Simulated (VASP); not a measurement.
Input of a VASP 6.6.1 run:

Contents of INCAR:

```
PREC = Accurate
ENCUT = 520
EDIFF = 1E-8
ISMEAR = -5
SIGMA = 0.05
LREAL = F
LASPH = T
NELM = 80
ALGO = Normal
ISIF = 2
LWAVE = F
LCHARG = F
MAGMOM = 0 0 0 0 0 0 0 0 0
LORBIT = 11
LSORBIT = T
GGA_COMPAT = F
LMAXMIX = 4
METAGGA = R2SCAN
LMIXTAU = T
LEFG = T
```

File KPOINTS:

```
Automatic mesh
0
Gamma
  6 6 5
```

POSCAR

```
YSi2
1.0
    3.8500000000      0.0000000000      0.0000000000
   -1.9250000000      3.3341978046      0.0000000000
    0.0000000000      0.0000000000      4.1400000000
Y Si
1 2
Direct
    0.0000000000      0.0000000000      0.0000000000
    0.6666666667      0.3333333333      0.5000000000
    0.3333333333      0.6666666667      0.5000000000
```

Potentials or basis: VASP PAW PBE potentials, release 64 (Y_sv, Si).

Run with:

```bash
$ cat potpaw_PBE.64/Y_sv/POTCAR potpaw_PBE.64/Si/POTCAR > POTCAR
$ mpirun -np 1 vasp_ncl > vasp.out
```

(1) Predict the pressure.

Results:

(1) 10.1 GPa.

Caveat: the PAW data sets were made with another functional, which shifts forces and pressure a little.

Run time: the VASP run behind this (3 atoms in its input) took 6.3 min of wall time on one MPI rank of Intel Xeon 6975P-C (Granite Rapids). The host was shared with other jobs.
